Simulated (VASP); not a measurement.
# MnAu (Pm-3m) in VASP: single point with PBEsol

Aim: the single point of MnAu with PBEsol.

All numbers are computed with VASP 6.6.1; they aren't measurements. Logs are shortened: lines on timing, memory, paths and dates and some standing lists are left out, and cuts for length are marked.

### 1 The crystal as given

The structure is cubic, space group Pm-3m (No. 221). The conventional cell has a = 3.156 Å, b = 3.156 Å, c = 3.156 Å, α = 90.00°, β = 90.00°, γ = 90.00°. Around Mn (site symmetry m-3m) lie 8 Au at 2.73 Å. Au (site symmetry m-3m) is surrounded by 8 Mn at 2.73 Å.

The cell comes from a database or a generator and needn't be the stable form of this composition.

### 2 Single point, PBEsol, collinear spin, typed start

Input file INCAR:

```
ALGO     = Normal         # electronic algorithm
EDIFF    = 1E-6           # SCF threshold, eV
ENCUT    = 520            # plane-wave cutoff, eV
GGA      = PS             # functional
ISIF     = 2              # what is computed and relaxed
ISMEAR   = 0              # smearing method
ISPIN    = 2              # spin polarisation
LASPH    = T              # aspherical terms in the spheres
LCHARG   = F              # write CHGCAR
LMAXMIX  = 4              # l up to which the mixer works
LORBIT   = 11             # projections on sites
LREAL    = F              # projectors in reciprocal space
LWAVE    = F              # write WAVECAR
MAGMOM   = 4.28 0         # initial moments
NBANDS   = 23             # bands
NELM     = 150            # most SCF steps
PREC     = Accurate       # precision mode
SIGMA    = 0.1            # smearing width, eV
```

Input file KPOINTS:

```
k-points
0
Gamma
  14 14 14
```

Input file POSCAR:

```
MnAu
1.0
    3.1558834388      0.0000000000      0.0000000000
    0.0000000000      3.1558834388      0.0000000000
    0.0000000000      0.0000000000      3.1558834388
Mn Au
1 1
Direct
    0.5000000000      0.5000000000      0.5000000000
    0.0000000000      0.0000000000      0.0000000000
```

Potentials or basis: VASP PAW PBE potentials, release 64 (Mn_pv, Au).

Launch:

```
$ cat potpaw_PBE.64/Mn_pv/POTCAR potpaw_PBE.64/Au/POTCAR > POTCAR
$ mpirun -np 1 vasp_std > vasp.out
```

OUTCAR:

```text
EDIFF = 1E-6
   ENCUT = 520
   GGA = PS
   ISIF = 2
   ISMEAR = 0
   ISPIN = 2
   LASPH = T
   LORBIT = 11
   LREAL = F
   NELM = 150
   PREC = Accurate

 ion  position               nearest neighbor table
   1  0.500  0.500  0.500-   2 2.73   2 2.73   2 2.73   2 2.73   2 2.73   2 2.73   2 2.73   2 2.73

   2  0.000  0.000  0.000-   1 2.73   1 2.73   1 2.73   1 2.73   1 2.73   1 2.73   1 2.73   1 2.73

  LATTYP: Found a simple cubic cell.
 ALAT       =     3.1558834388

  Lattice vectors:

 A1 = (   3.1558834388,   0.0000000000,   0.0000000000)
 A2 = (   0.0000000000,   3.1558834388,   0.0000000000)
 A3 = (   0.0000000000,   0.0000000000,   3.1558834388)

Analysis of symmetry for initial positions (statically):
=====================================================================
 Subroutine PRICEL returns:
 Original cell was already a primitive cell.

 Routine SETGRP: Setting up the symmetry group for a
 simple cubic supercell.

 Subroutine GETGRP returns: Found 48 space group operations
 (whereof 48 operations were pure point group operations)
 out of a pool of 48 trial point group operations.

The static configuration has the point symmetry O_h .

Analysis of symmetry for dynamics (positions and initial velocities):
=====================================================================
 Subroutine PRICEL returns:
 Original cell was already a primitive cell.

 Routine SETGRP: Setting up the symmetry group for a
 simple cubic supercell.

 Subroutine GETGRP returns: Found 48 space group operations
 (whereof 48 operations were pure point group operations)
 out of a pool of 48 trial point group operations.

The dynamic configuration has the point symmetry O_h .

Analysis of structural, dynamic, and magnetic symmetry:
=====================================================================
 Subroutine PRICEL returns:
 Original cell was already a primitive cell.

 Routine SETGRP: Setting up the symmetry group for a
 simple cubic supercell.

 Subroutine GETGRP returns: Found 48 space group operations
 (whereof 48 operations were pure point group operations)
 out of a pool of 48 trial point group operations.

The overall configuration has the point symmetry O_h .

 Subroutine INISYM returns: Found 48 space group operations
 (whereof 48 operations are pure point group operations),
 and found     1 'primitive' translations

----------------------------------------------------------------------------------------

                                     Primitive cell

  volume of cell :      31.4313

  direct lattice vectors                    reciprocal lattice vectors
     3.155883439  0.000000000  0.000000000     0.316868484  0.000000000  0.000000000
     0.000000000  3.155883439  0.000000000     0.000000000  0.316868484  0.000000000
     0.000000000  0.000000000  3.155883439     0.000000000  0.000000000  0.316868484

  length of vectors
     3.155883439  3.155883439  3.155883439     0.316868484  0.316868484  0.316868484

  position of ions in fractional coordinates (direct lattice)
     0.500000000  0.500000000  0.500000000
     0.000000000  0.000000000  0.000000000

  ion indices of the primitive-cell ions
   primitive index   ion index
                 1           1
                 2           2

----------------------------------------------------------------------------------------

 KPOINTS: k-points

Automatic generation of k-mesh.
 Grid dimensions read from file:
 generate k-points for:   14   14   14

 Generating k-lattice:

  Cartesian coordinates                     Fractional coordinates (reciprocal lattice)
     0.022633463  0.000000000  0.000000000     0.071428571  0.000000000  0.000000000
     0.000000000  0.022633463  0.000000000     0.000000000  0.071428571  0.000000000
     0.000000000  0.000000000  0.022633463     0.000000000  0.000000000  0.071428571

  Length of vectors
     0.022633463  0.022633463  0.022633463

  Shift w.r.t. Gamma in fractional coordinates (k-lattice)
     0.000000000  0.000000000  0.000000000

 Subroutine IBZKPT returns following result:
 ===========================================

 Found    120 irreducible k-points:

 Following reciprocal coordinates:
            Coordinates               Weight
  0.000000  0.000000  0.000000      1.000000
  0.071429  0.000000  0.000000      6.000000
  0.142857  0.000000  0.000000      6.000000
  0.214286  0.000000  0.000000      6.000000
  0.285714  0.000000  0.000000      6.000000
  0.357143  0.000000  0.000000      6.000000
[... 16 lines left out ...]
  0.285714  0.214286  0.000000     24.000000
  0.357143  0.214286  0.000000     24.000000
 [... further k-points ...]
   k-points           NKPTS =    120   k-points in BZ     NKDIM =    120   number of bands    NBANDS=     23
   number of dos      NEDOS =    301   number of ions     NIONS =      2
   total plane-waves  NPLWV =  13824
   dimension x,y,z NGX =    24 NGY =   24 NGZ =   24
   dimension x,y,z NGXF=    48 NGYF=   48 NGZF=   48
   ions per type =               1   1
   NGX,Y,Z   is equivalent  to a cutoff of  12.64, 12.64, 12.64 a.u.
   NGXF,Y,Z  is equivalent  to a cutoff of  25.29, 25.29, 25.29 a.u.
 SYSTEM =  unknown system
   PREC   = accura    normal or accurate (medium, high low for compatibility)
   ISTART =      0    job   : 0-new  1-cont  2-samecut
   ICHARG =      2    charge: 1-file 2-atom 10-const
   ISPIN  =      2    spin polarized calculation?
   LNONCOLLINEAR =      F non collinear calculations
   LSORBIT =      F    spin-orbit coupling
   LASPH  =      T    aspherical Exc in radial PAW
   ENCUT  =  520.0 eV  38.22 Ry    6.18 a.u.   5.87  5.87  5.87*2*pi/ulx,y,z
   NELM   =    150;   NELMIN=  2; NELMDL= -5     # of ELM steps
   EDIFF  = 0.1E-05   stopping-criterion for ELM
   LREAL  =      F    real-space projection
   EDIFFG = 0.1E-04   stopping-criterion for IOM
   NSW    =      0    number of steps for IOM
   IBRION =     -1    ionic relax: 0-MD 1-quasi-New 2-CG
   NFREE  =      0    steps in history (QN), initial steepest desc. (CG)
   ISIF   =      2    stress and relaxation
   ISYM   =      2    0-nonsym 1-usesym 2-fastsym
   POTIM  = 0.5000    time-step for ionic-motion
   TEBEG  =    0.0;   TEEND  =   0.0 temperature during run
   PSTRESS=    0.0 pullay stress
   NELECT =      24.0000    total number of electrons
   NUPDOWN=      -1.0000    fix difference up-down
   EMIN   =  10.00;   EMAX   =-10.00  energy-range for DOS
   EFERMI =   0.00;   METHOD = LEGACY
   ISMEAR =     0;   SIGMA  =   0.10  broadening in eV -4-tet -1-fermi 0-gaus
   EFERMI_NEDOS =   21; number of points for ismear=-14 and -15
   IALGO  =     38    algorithm
   IMIX   =      4    mixing-type and parameters
     AMIX     =   0.40;   BMIX     =  1.00
     AMIX_MAG =   1.60;   BMIX_MAG =  1.00
  volume/ion in A,a.u.               =      15.72       106.05
  Fermi-wavevector in a.u.,A,eV,Ry     =   1.496319  2.827634 30.463058  2.238972
  Thomas-Fermi vector in A             =   2.608351
   LORBIT       =     11    0 simple, 1 ext, 2 COOP (PROOUT), +10 PAW based schemes
   GGA     = PS    functional components
   LHFCALC =     F    Hartree Fock is set to
   AEXX    =    0.0000 exact exchange contribution
   IVDW    =     0    specifies the selected vdW correction
   LEPSILON=     F    determine dielectric tensor
   LRPA    =     F    only Hartree local field effects (RPA)
 spin polarized calculation
 Gauss-broadening in eV      SIGMA  =   0.10
  energy-cutoff  :      520.00
  volume of cell :       31.43
 maximum number of plane-waves:       876
 NGX is ok and might be reduce to    24
   NGX = 11   NGY = 11   NGZ = 11

 number of electron      23.9999988 magnetization       4.0309173

 Free energy of the ion-electron system (eV)
  ---------------------------------------------------
  ext. energy  EPLUGINS =         0.00000000
  ---------------------------------------------------
  free energy    TOTEN  =       -13.45882397 eV

  energy without entropy =      -13.45381186  energy(sigma->0) =      -13.45631792

 E-fermi :   8.9902     XC(G=0): -12.6386

 val. band max:        8.9835212379   @ k =   0.5000   0.2857   0.2857
 cond. band min:       9.0003570466   @ k =   0.5000   0.3571   0.1429
 fundamental gap:      0.0168358087
 Fermi energy:         8.9901851297

 spin component 1

 k-point     1 :       0.0000    0.0000    0.0000
  band No.  band energies     occupation
      1     -40.9857      1.00000
      2     -40.9857      1.00000
      3     -40.9857      1.00000
      4      -0.6993      1.00000
      5       2.3652      1.00000
      6       2.3652      1.00000
[... 15 lines left out ...]
     22      26.7101      0.00000
     23      26.7101      0.00000
[... 575 lines left out ...]
      1     -41.0095      1.00000
      2     -40.9956      1.00000
      3     -40.9833      1.00000
      4       1.7162      1.00000
      5       2.9024      1.00000
      6       3.6499      1.00000
[... 15 lines left out ...]
     22      27.0185      0.00000
     23      29.5217      0.00000

 [... further k-points ...]

 spin component 2

 k-point     1 :       0.0000    0.0000    0.0000
  band No.  band energies     occupation
      1     -36.9728      1.00000
      2     -36.9728      1.00000
      3     -36.9728      1.00000
      4      -0.3193      1.00000
      5       2.7150      1.00000
      6       2.7150      1.00000
[... 15 lines left out ...]
     22      26.8784      0.00000
     23      26.8784      0.00000
[... 575 lines left out ...]
      1     -37.0019      1.00000
      2     -36.9849      1.00000
      3     -36.9699      1.00000
      4       2.0641      1.00000
      5       3.2502      1.00000
      6       3.8239      1.00000
[... 15 lines left out ...]
     22      27.6952      0.00000
     23      30.0941      0.00000

 [... further k-points ...]

------------------------ aborting loop because EDIFF is reached ----------------------------------------

  FORCE on cell =-STRESS in cart. coord.  units (eV):
  Direction    XX          YY          ZZ          XY          YZ          ZX
  --------------------------------------------------------------------------------------
  -------------------------------------------------------------------------------------
  Total       -0.0295381     -0.0295381     -0.0295381     -0.0000000      0.0000000     -0.0000000
  in kB       -1.5056695     -1.5056695     -1.5056695     -0.0000000      0.0000000     -0.0000000
  external PRESSURE =      -1.5056695 kB  Pullay stress =       0.0000000 kB

 VOLUME and BASIS-vectors are now :
 -----------------------------------------------------------------------------
  energy-cutoff  :      520.00
  volume of cell :       31.43
      direct lattice vectors                 reciprocal lattice vectors
     3.155883439  0.000000000  0.000000000     0.316868484  0.000000000  0.000000000
     0.000000000  3.155883439  0.000000000     0.000000000  0.316868484  0.000000000
     0.000000000  0.000000000  3.155883439     0.000000000  0.000000000  0.316868484

 POSITION                                       TOTAL-FORCE (eV/Angst)
 -----------------------------------------------------------------------------------
      1.57794      1.57794      1.57794         0.000000      0.000000      0.000000
      0.00000      0.00000      0.00000         0.000000      0.000000      0.000000
 -----------------------------------------------------------------------------------
    total drift:                                0.000000      0.000000     -0.000000

  FREE ENERGIE OF THE ION-ELECTRON SYSTEM (eV)
  ---------------------------------------------------
  free  energy   TOTEN  =       -13.4588239729 eV

  energy  without entropy=      -13.4538118578  energy(sigma->0) =      -13.45631792

 total charge

# of ion       s       p       d       tot
------------------------------------------
    1        0.284   6.228   4.953  11.466
    2        0.673   0.448   8.649   9.769
--------------------------------------------------
tot          0.957   6.676  13.602  21.235

 magnetization (x)

# of ion       s       p       d       tot
------------------------------------------
    1        0.021   0.020   3.763   3.803
    2       -0.052  -0.027   0.151   0.072
--------------------------------------------------
tot         -0.031  -0.008   3.914   3.875
```

Wall time 4.1 min (1 thread of Intel Xeon 8259CL, shared host); peak memory 0.25 GiB.

What came out:

```
Free energy                                           : -13.4588 eV
Pressure                                              : -0.2 GPa
Band gap on the k mesh                                : none (metal or under the smearing width)
Net moment                                            : 4.03 μB per cell
Site moments                                          : Mn +3.80; Au +0.07 μB
Valence electrons inside the program's atomic spheres : Mn 11.47; Au 9.77
```

Levels at points of the mesh, in eV from the Fermi level:
Spin up:
```tsv
k point	band 11	band 12	band 13	band 14	band 15	band 16	band 17	band 18
(0.00, 0.00, 0.00)	-2.36	-1.41	-1.41	-1.41	6.30	6.30	6.30	12.19
(0.50, 0.00, 0.00)	-2.70	-2.70	-2.21	-2.15	-1.19	12.44	12.46	12.46
(0.50, 0.50, 0.00)	-1.84	-1.16	-1.16	-1.07	-1.07	2.71	5.44	12.95
(0.50, 0.50, 0.50)	-3.06	-1.82	-1.82	3.40	5.66	5.66	5.66	5.78
```
Spin down:
```
           k point  band 6  band 7  band 8  band 9  band 10  band 11  band 12  band 13  band 14  band 15
(0.00, 0.00, 0.00)   -6.28   -4.11   -4.11   -4.11     0.78     0.78     1.85     1.85     1.85     6.82
(0.50, 0.00, 0.00)   -4.68   -4.68   -4.20   -3.81    -2.10    -0.18     0.48     0.48     1.37     2.40
(0.50, 0.50, 0.00)   -4.99   -4.99   -3.04   -1.52    -0.66    -0.66     1.12     1.91     1.91     2.14
(0.50, 0.50, 0.50)   -5.93   -2.99   -2.99   -1.43    -1.43    -1.43     2.18     2.18     3.40     7.08
```

Caveat: the PAW data sets were made with another functional, which shifts forces and pressure a little. The run has no spin-orbit coupling, so splittings on Au are missing.
